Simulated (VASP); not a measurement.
# Band edges against the vacuum: H-terminated Si(111)

Aim: ionisation energy and electron affinity of H-terminated Si(111), from a slab and a bulk run lined up through core potentials.

Main program and level: VASP 6.6.1; PBE; plane waves and PAW (Si), in the first sound run; inputs show where later runs differ.

Experimental background.

For Si, diamond cubic (unstructured n-type silicon wafer, reference for black silicon, 300 K), “Enhanced near-infrared absorber: two-step fabricated structured black silicon and its device application” (2018, pmc:6179974) gives, by absorptance spectroscopy with Tauc analysis: band gap (indirect optical gap from Tauc plot of Kubelka-Munk function) 1.12 eV [Extrapolated Tauc tangent of Kubelka-Munk function at room temperature; phonon-assisted …].

Report form: the programs' logs are mostly left out.

## Step 1: Set-up

The structure is cubic, space group Fd-3m (No. 227). Conventional cell: a = 5.430 Å, b = 5.430 Å, c = 5.430 Å, α = 90.00°, β = 90.00°, γ = 90.00°. Si has 4 Si at 2.35 Å nearest.

As a file:

```xyz
2
Lattice="0.0000 2.7150 2.7150 2.7150 0.0000 2.7150 2.7150 2.7150 0.0000" Properties=species:S:1:pos:R:3 pbc="T T T"
Si    0.0000    0.0000    0.0000
Si    1.3575    1.3575    1.3575
```

## Step 2: Relaxing the bulk crystal

First cell and atoms are relaxed at a raised cutoff, so that later runs start from this functional's own cell.

File INCAR:

```
SYSTEM = Si
PREC = Accurate
ENCUT = 350
EDIFF = 1E-06
NELM = 120
ISMEAR = 0
SIGMA = 0.03
LREAL = .FALSE.
ALGO = Normal
GGA = PE
NBANDS = 10
LORBIT = 11
LWAVE = .FALSE.
LCHARG = .FALSE.
KPAR = 4
IBRION = 2
NSW = 40
ISIF = 3
EDIFFG = -0.02
POTIM = 0.4
```

File POSCAR:

```
Si
1.0
    0.0000000000      2.7150000000      2.7150000000
    2.7150000000      0.0000000000      2.7150000000
    2.7150000000      2.7150000000      0.0000000000
Si
2
Direct
    0.0000000000      0.0000000000      0.0000000000
    0.2500000000      0.2500000000      0.2500000000
```

File KPOINTS:

```
Automatic mesh
0
Gamma
6 6 6
0 0 0
```

The projector-augmented-wave data sets are Si (PBE family, release 64).

On the command line:

```bash
mpirun -np 4 vasp_std
```

Run time: 2.4 s. Hardware: 4 MPI ranks of Intel Xeon 6975P-C (Granite Rapids), shared host; peak memory 0.45 GiB; 6 s of CPU time.

The run keeps the 48 symmetry operations of its start, so it cannot find a distortion of lower symmetry.

Step by step:

```csv
step,energy less that of the first step (eV),largest force (eV/Å),pressure (GPa),volume (Å³)
1,0.0000,0.0000,2.01,40.03
2,-0.0046,0.0000,-0.67,41.20
3,-0.0053,0.0000,0.01,40.89
```

```csv
"conventional cell, symmetrised",before,after,change
a (Å),5.430,5.469,+0.7 %
b (Å),5.430,5.469,+0.7 %
c (Å),5.430,5.469,+0.7 %
volume (Å³/atom),20.01,20.44,+2.2 %
```

The relaxed structure:

```xyz
2
Lattice="0.0000 2.7343 2.7343 2.7343 0.0000 2.7343 2.7343 2.7343 0.0000" Properties=species:S:1:pos:R:3 pbc="T T T"
Si    0.0000    0.0000    0.0000
Si    1.3672    1.3672    1.3672
```

This step gave:

```yaml
electronic_cycles: 21
electrons: 8
free_energy_toten: -10.82 eV
fermi_energy: 5.809 eV
```

The run ended after 3 ionic steps, 0.005 eV below its first step, once forces and stress met EDIFFG = -0.02.

## Step 3: Band edges of the bulk

A static bulk run at the slab's cutoff gives the band edges and the core potentials that tie them to the slab.

File INCAR:

```
SYSTEM = Si
PREC = Normal
ENCUT = 320
EDIFF = 1E-06
NELM = 120
ISMEAR = 0
SIGMA = 0.03
LREAL = .FALSE.
ALGO = Normal
GGA = PE
NBANDS = 10
LORBIT = 11
LWAVE = .FALSE.
LCHARG = .FALSE.
KPAR = 4
```

File POSCAR:

```
Si
1.0
    0.0000000000      2.7343443264      2.7343443264
    2.7343443264      0.0000000000      2.7343443264
    2.7343443264      2.7343443264      0.0000000000
Si
2
Direct
    0.0000000000      0.0000000000      0.0000000000
    0.2500000000      0.2500000000      0.2500000000
```

File KPOINTS:

```
Automatic mesh
0
Gamma
14 14 14
0 0 0
```

On the command line:

```bash
mpirun -np 4 vasp_std
```

Run time: 2.2 s. Hardware: 4 MPI ranks; peak memory 0.47 GiB; 5.4 s of CPU time.

The gap is read on the k-mesh alone, so it is an upper bound where the band edges lie off the mesh.

Numbers from this step:

```
electronic cycles              : 11
free energy (TOTEN)            : -10.85 eV
Fermi energy                   : 5.748 eV
metallic                       : no
gap on the k-mesh              : 0.6138 eV
least direct gap on the k-mesh : 2.559 eV
```

## Step 4: Relaxing the slab

This step: PBE; plane waves and PAW (Si, H) (VASP 6.6.1).

System of this step: H-terminated Si(111). The cell holds 22 atoms: 20 Si and 2 H. Its edges and angles: a = 3.867 Å, b = 3.867 Å, c = 48.145 Å, α = 90.0°, β = 90.0°, γ = 60.0°. It derives from Si. 20 layers of Si at this functional's lattice, H on top and H below. Vacuum lies along c.

All atoms relax at the fixed cell.

File INCAR:

```
SYSTEM = Si10H
PREC = Normal
ENCUT = 320
EDIFF = 1E-05
NELM = 120
ISMEAR = 0
SIGMA = 0.03
LREAL = Auto
ALGO = Fast
GGA = PE
NBANDS = 63
LORBIT = 11
LWAVE = .FALSE.
LCHARG = .FALSE.
KPAR = 4
IBRION = 2
NSW = 60
ISIF = 2
EDIFFG = -0.03
POTIM = 0.4
MAXMIX = 40
IDIPOL = 3
LDIPOL = .TRUE.
DIPOL = 0.5 0.5 0.5
```

File POSCAR:

```
Si10H
1.0
    3.8669468306      0.0000000000      0.0000000000
    1.9334734153      3.3488741904      0.0000000000
    0.0000000000      0.0000000000     48.1454770087
Si H
20 2
Direct
    0.6666666700      0.6666666700      0.1966955300
    0.0000000000      0.0000000000      0.2130903600
    0.0000000000      0.0000000000      0.2622748700
    0.3333333300      0.3333333300      0.2786697100
    0.3333333300      0.3333333300      0.3278542200
    0.6666666700      0.6666666700      0.3442490500
    0.6666666700      0.6666666700      0.3934335600
    0.0000000000      0.0000000000      0.4098284000
    0.0000000000      0.0000000000      0.4590129100
    0.3333333300      0.3333333300      0.4754077500
    0.3333333300      0.3333333300      0.5245922500
    0.6666666700      0.6666666700      0.5409870900
    0.6666666700      0.6666666700      0.5901716000
    0.0000000000      0.0000000000      0.6065664400
    0.0000000000      0.0000000000      0.6557509500
    0.3333333300      0.3333333300      0.6721457800
    0.3333333300      0.3333333300      0.7213302900
    0.6666666700      0.6666666700      0.7377251300
    0.6666666700      0.6666666700      0.7869096400
    0.0000000000      0.0000000000      0.8033044700
    0.6666666700      0.6666666700      0.1661630600
    0.0000000000      0.0000000000      0.8338369400
```

File KPOINTS:

```
Automatic mesh
0
Gamma
9 9 1
0 0 0
```

Potentials, in the order of the species: Si and H (PBE family, release 64).

On the command line:

```bash
mpirun -np 4 vasp_std
```

Run time: 79 s. Hardware: 4 MPI ranks; peak memory 1.5 GiB.

The run keeps the 12 symmetry operations of its start, so it cannot find a distortion of lower symmetry.

Relaxation path:

```csv
step,energy less that of the first step (eV),largest force (eV/Å)
1,0.0000,0.7897
2,-0.0212,0.3177
3,-0.0266,0.0408
4,-0.0266,0.0400
5,-0.0268,0.0243
```

The atoms that moved most (Å):

```csv
atom,dx,dy,dz,length
Si20,0.000,0.000,-0.021,0.021
Si1,0.000,0.000,0.021,0.021
H22,0.000,0.000,0.015,0.015
H21,0.000,0.000,-0.015,0.015
```

The relaxed structure:

```xyz
22
Lattice="3.8669 0.0000 0.0000 1.9335 3.3489 0.0000 0.0000 0.0000 48.1455" Properties=species:S:1:pos:R:3
Si    3.8669    2.2326    9.4912
Si    0.0000    0.0000   10.2560
Si    0.0000    0.0000   12.6253
Si    1.9335    1.1163   13.4154
Si    1.9335    1.1163   15.7854
Si    3.8669    2.2326   16.5732
Si    3.8669    2.2326   18.9424
Si    0.0000    0.0000   19.7319
Si    0.0000    0.0000   22.0989
Si    1.9335    1.1163   22.8899
Si    1.9335    1.1163   25.2556
Si    3.8669    2.2326   26.0465
Si    3.8669    2.2326   28.4136
Si    0.0000    0.0000   29.2030
Si    0.0000    0.0000   31.5723
Si    1.9335    1.1163   32.3601
Si    1.9335    1.1163   34.7301
Si    3.8669    2.2326   35.5201
Si    3.8669    2.2326   37.8894
Si    0.0000    0.0000   38.6543
H     3.8669    2.2326    7.9849
H     0.0000    0.0000   40.1606
```

Numbers from this step:

```yaml
electronic_cycles: 54
electrons: 82
free_energy_toten: -115.0561 eV
fermi_energy: 2.261 eV
dipole_moment: 0, 0, 0 e·Å
gap_on_the_k_mesh: 0.7446 eV
least_direct_gap_on_the_k_mesh: 1.520 eV
```

The run ended after 5 ionic steps, 0.027 eV below its first step, once the forces on the free atoms met EDIFFG = -0.03.

## Step 5: Potential and states of the slab

A static run writes the electrostatic potential without exchange and correlation (LVHAR), which is flat in the vacuum and gives the level to count from. The dipole correction cancels the field that unlike faces would set up across the vacuum.

File INCAR:

```
SYSTEM = Si10H
PREC = Normal
ENCUT = 320
EDIFF = 1E-06
NELM = 120
ISMEAR = 0
SIGMA = 0.03
LREAL = Auto
ALGO = Fast
GGA = PE
NBANDS = 63
LORBIT = 11
LWAVE = .FALSE.
LCHARG = .TRUE.
KPAR = 4
IDIPOL = 3
LDIPOL = .TRUE.
DIPOL = 0.5 0.5 0.5
LVHAR = .TRUE.
LVACPOTAV = .TRUE.
NEDOS = 1500
```

File POSCAR:

```
Si10H
1.0
    3.8669468306      0.0000000000      0.0000000000
    1.9334734153      3.3488741904      0.0000000000
    0.0000000000      0.0000000000     48.1454770087
Si H
20 2
Direct
    0.6666666700      0.6666666700      0.1971358404
    0.0000000000      0.0000000000      0.2130217003
    0.0000000000      0.0000000000      0.2622332925
    0.3333333300      0.3333333300      0.2786434692
    0.3333333300      0.3333333300      0.3278688289
    0.6666666700      0.6666666700      0.3442319979
    0.6666666700      0.6666666700      0.3934418841
    0.0000000000      0.0000000000      0.4098386964
    0.0000000000      0.0000000000      0.4590031846
    0.3333333300      0.3333333300      0.4754324057
    0.3333333300      0.3333333300      0.5245675943
    0.6666666700      0.6666666700      0.5409968154
    0.6666666700      0.6666666700      0.5901613036
    0.0000000000      0.0000000000      0.6065581159
    0.0000000000      0.0000000000      0.6557680021
    0.3333333300      0.3333333300      0.6721311711
    0.3333333300      0.3333333300      0.7213565308
    0.6666666700      0.6666666700      0.7377667075
    0.6666666700      0.6666666700      0.7869782997
    0.0000000000      0.0000000000      0.8028641596
    0.6666666700      0.6666666700      0.1658488446
    0.0000000000      0.0000000000      0.8341511554
```

KPOINTS is that of step 4.

File KPOINTS_OPT:

```
Line mode
14
Line-mode
Reciprocal
  0.00000000   0.00000000   0.00000000 GAMMA
  0.00000000  -0.50000000   0.00000000 M

  0.00000000  -0.50000000   0.00000000 M
  0.33333333  -0.33333333   0.00000000 K

  0.33333333  -0.33333333   0.00000000 K
  0.00000000   0.00000000   0.00000000 GAMMA
```

On the command line:

```bash
mpirun -np 4 vasp_std
```

It took 96 s on 4 MPI ranks; peak memory 1.8 GiB; 5.1 min of CPU time.

This step gave:

- electronic cycles: 27
- Fermi energy: 2.228 eV
- least gap on mesh and path: 0.7347 eV
- least direct gap on mesh and path: 1.519 eV
- vacuum levels: 6.784, 6.784 eV
- ionisation potentials of the upper and lower face: 4.682, 4.682 eV
- electron affinities of the upper and lower face: 3.947, 3.947 eV

The electronic bands at the labelled points (eV, zero at the valence-band top; v1 is the highest filled band, c1 the lowest empty one):

```csv
point,v4,v3,v2,v1,c1,c2,c3,c4
Γ,-0.10,-0.10,0.00,0.00,1.52,1.57,1.65,1.77
0.46 of the way,-0.90,-0.73,-0.72,-0.59,1.34,1.51,1.65,1.76
M,-1.51,-1.32,-1.31,-1.19,0.81,0.86,0.97,1.02
0.54 of the way,-2.08,-1.81,-1.63,-1.61,1.19,1.62,2.24,2.31
K,-2.32,-2.12,-2.12,-2.12,1.77,1.78,1.78,2.18
0.46 of the way,-1.85,-1.47,-1.04,-0.74,2.02,2.02,2.34,2.35
Γ,-0.10,-0.10,0.00,0.00,1.52,1.57,1.65,1.77
```

Of the projections kept (Si, H), the largest for each band there; the rest of the weight can lie on other orbitals:

```csv
point,v4,v3,v2,v1,c1,c2,c3,c4
Γ,Si 1.00,Si 1.00,Si 1.00,Si 1.00,Si 1.00,Si 1.00,Si 0.99,Si 0.99
M,Si 1.00,Si 1.00,Si 0.99,Si 1.00,Si 1.00,Si 1.00,Si 0.98,Si 1.00
K,Si 1.00,Si 1.00,Si 1.00,Si 1.00,Si 1.00,Si 0.98,Si 0.98,Si 1.00
Γ,Si 1.00,Si 1.00,Si 1.00,Si 1.00,Si 1.00,Si 1.00,Si 0.99,Si 0.99
```

The planar average of the electrostatic potential oscillates, so the rows of the table below give means over windows of 3.12 Å about each position, cut where the curve ends. Its maxima inside the range that stand out by 2 % of the span (Å: eV): 11.5: 1.97, 14.6: 2.00, 17.7: 1.98, 21.0: 1.98, 24.1: 1.99, 27.2: 1.98, 30.4: 1.98, 33.5: 2.00, 36.7: 1.97. Its minima: 9.9: -13.5, 13.0: -13.2, 16.2: -13.2, 19.4: -13.2, 22.5: -13.2, 25.6: -13.2, 28.8: -13.2, 32.0: -13.2, 35.1: -13.2, 38.2: -13.5.

Zero at the Fermi level. Table of planar average of the electrostatic potential by height; means over each step:

```csv
height (Å),planar average of the electrostatic potential (eV)
1.56,4.56
4.68,4.56
7.80,1.74
10.92,-5.73
14.04,-5.65
17.16,-5.67
20.28,-5.68
23.40,-5.68
26.52,-5.69
29.64,-5.69
32.76,-5.71
35.88,-5.72
39.00,-5.02
42.12,4.47
45.24,4.56
```

Density of states in the PAW spheres, an atom over height of the layer and energy from the Fermi level.

Values in states/eV, 12 rows by 16 columns, each cell a mean:
```
0.000 0.000 0.001 0.001 0.002 0.002 0.002 0.002 0.002 0.002 0.002 0.002 0.001 0.001 0.000 0.000
0.013 0.040 0.041 0.049 0.050 0.055 0.058 0.058 0.058 0.058 0.055 0.050 0.049 0.041 0.040 0.013
0.056 0.164 0.182 0.207 0.203 0.202 0.199 0.200 0.200 0.199 0.202 0.203 0.207 0.182 0.164 0.056
0.090 0.254 0.272 0.255 0.261 0.240 0.250 0.246 0.246 0.250 0.240 0.261 0.255 0.272 0.254 0.090
0.119 0.280 0.308 0.269 0.262 0.288 0.276 0.271 0.271 0.276 0.288 0.262 0.269 0.308 0.280 0.119
0.145 0.213 0.207 0.225 0.222 0.206 0.207 0.217 0.217 0.207 0.206 0.222 0.225 0.207 0.213 0.145
0.239 0.255 0.162 0.165 0.174 0.181 0.182 0.174 0.174 0.182 0.181 0.174 0.165 0.162 0.255 0.239
0.042 0.033 0.069 0.068 0.059 0.054 0.059 0.066 0.066 0.059 0.054 0.059 0.068 0.069 0.033 0.042
0.053 0.068 0.085 0.087 0.097 0.092 0.089 0.085 0.085 0.089 0.092 0.097 0.087 0.085 0.068 0.053
0.093 0.169 0.163 0.143 0.141 0.150 0.154 0.155 0.155 0.154 0.150 0.141 0.143 0.163 0.169 0.093
0.081 0.187 0.184 0.215 0.205 0.201 0.197 0.197 0.197 0.197 0.201 0.205 0.215 0.184 0.187 0.081
0.048 0.073 0.063 0.046 0.048 0.047 0.046 0.046 0.046 0.046 0.047 0.048 0.046 0.063 0.073 0.048
```
Columns: height of the layer (Å) from 8 to 40.2 (not evenly spaced); rows upwards: energy from the Fermi level (eV) from -7.9 to 0.5.

Valence density in the ca plane at fractional y = 0.000, with atoms of Si and H within 0.2 Å of it. It is the smooth field of the valence electrons, not physical close to the nuclei.

Ten steps, logarithmic in the rise over the least value, from '0' (-0.1 e/Å³) to '9' (1.4 e/Å³), each cell a mean:
```
56765544444444445676578997544444444444444444
77765544555554455677777766544444444444444444
77766555566655555677766554444444444444444444
66666556677766555667655444444444444444444444
66666556778776656666654444444444444444444444
66666556678776556666655444444444444444444444
67766555667665555677665544444444444444444444
77765555556555555677776655444444444444444444
67765544455544455677677886544444444444444444
14765544444444445675078998544444444444444444
```
Columns run along c (16.0 Å, from fractional 0.65 to 0.98 of the cell), rows up along a (3.9 Å). Atoms in or near the plane, at fractional coordinates: Si at (0.66, 0.00), Si at (0.80, 0.00), H at (0.83, 0.00).

Electrostatic potential energy in the ca plane at fractional y = 0.000, with atoms of Si and H within 0.2 Å of it. With pseudopotentials it is smooth inside the atoms' cores, unlike the true potential.

Ten even steps from '0' (-50 eV) to '9' (7 eV), each cell a mean:
```
00279999999999999840006768999999999999999999
33789999999999999874258999999999999999999999
88899999999999999988889999999999999999999999
99889999988899999989999999999999999999999999
99888999888889999888999999999999999999999999
99889999888889999889999999999999999999999999
88899999999999999998899999999999999999999999
67899999999999999987678999999999999999999999
00489999999999999851027889999999999999999999
00179999999999999830005657999999999999999999
```
Columns run along c (16.0 Å, from fractional 0.65 to 0.98 of the cell; values clipped at the 3rd and 97th percentile), rows up along a (3.9 Å). Atoms in or near the plane, at fractional coordinates: Si at (0.66, 0.00), Si at (0.80, 0.00), H at (0.83, 0.00).

The map of layer states is cut here 0.5 eV above the Fermi level, so it leaves out the states above that.

The vacuum level lies 4.68 eV above the highest filled level at the upper face; both faces agree, as the slab has next to no dipole.

The program found no field-free point at its default tolerance, but its printed level agrees with the flat part of the planar average.

## Step 6: Lining up bulk and slab

This step: band edges against the vacuum, PBE; plane waves and PAW (VASP 6.6.1).

This step runs nothing: it gathers the runs above.

This step gave:

| Item | Value |
| --- | --- |
| ionisation energy | 4.645 eV |
| offset spread | 5.00e-4 eV |
| bulk gap | 0.6138 eV |
| slab gap | 0.7347 eV |
| electron affinity | 4.031 eV |

The averaged core potentials of the four middle atoms lie -3.478 eV from those of the bulk run. The bulk valence top (5.617 eV), moved by that offset, is taken from the upper vacuum level (6.784 eV).

## Step 7: Outcome

```yaml
ionisation_energy: 4.65 eV
electron_affinity: 4.03 eV
```

In words: The bulk valence-band top lies 4.65 eV below the vacuum of H-terminated Si(111), and the conduction-band bottom 4.03 eV. The slab's least gap is 0.73 eV, against 0.61 eV in the bulk. Confinement widens it, surface states can narrow it, and the two gaps need not lie at the same wave vector; the faces' own affinities count to the slab's lowest empty state. The offsets of the four middle atoms spread by 0.00 eV; a shift common to all four would not show in it. The bulk edges are read on a mesh, so a band minimum between its points makes the gap too large and the affinity too small. One thickness was run. Semilocal band edges put the valence top too high and the gap too small.

Computed beside measured:

| quantity | measured | PBE |
| --- | --- | --- |
| band gap (gap on the k-mesh) (eV) | 1.12 | 0.61 (-0.51 eV) |

Measured values from pmc:6179974 (2018).

**Verdict.** The band gap is off by -0.51 eV. Local and semilocal functionals usually give gaps below the measured ones. The computed gap is read on a k-mesh, which can miss the band edges. An optical gap can lie under the band gap by the exciton's binding. Zero-point and thermal motion shift the measured gap.

[Lines on the potential files, build, host, timing and source positions are cut from VASP's logs without a mark.]

[Logs are printed without paths, hosts, clocks, repeated set-up lines and the standing remarks that a program may print on its own settings, such as how far it seeks lower states.]

[Hosts, paths, dates, database ids (printed as entryN), source tags and the programs' standing remarks are cut or masked in the printed files.]

[Runs that stopped without an error message from VASP are left out.]

[In band tables of VASP the shares of atoms and orbitals are scaled to a sum of 1 inside the atoms' spheres.]
